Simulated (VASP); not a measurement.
MgSe (rock salt): the formation energy from VASP (plane waves, PAW) at several levels of theory. The references are the elements' solids at the same level; no temperature or zero-point terms are added.

| level | formation energy (eV/atom) | error against measurement (eV/atom) |
|---|---|---|
| LDA | -1.316 | +0.20 |
| r2SCAN | -1.463 | +0.06 |

Measured: -1.520 eV/atom at 298 K (as given by Yubo Zhang et al., npj Computational Materials (2018), doi:10.1038/s41524-018-0065-z).

The cell of the LDA run:

```yaml
crystal:
  lattice:
    - [0.00000, 2.69160, 2.69160]
    - [2.69160, 0.00000, 2.69160]
    - [2.69160, 2.69160, 0.00000]
  atoms:
    - { symbol: Mg, position: [0.00000, 0.00000, 0.00000] }
    - { symbol: Se, position: [0.50000, 0.50000, 0.50000] }
```

Only levels that ran to the end are used. Left out are those held back, those with too coarse a band path, GW runs whose mesh misses a band edge, hybrids' fits of cells that aren't cubic and levels without matching references; a question may draw on a part of the rest.
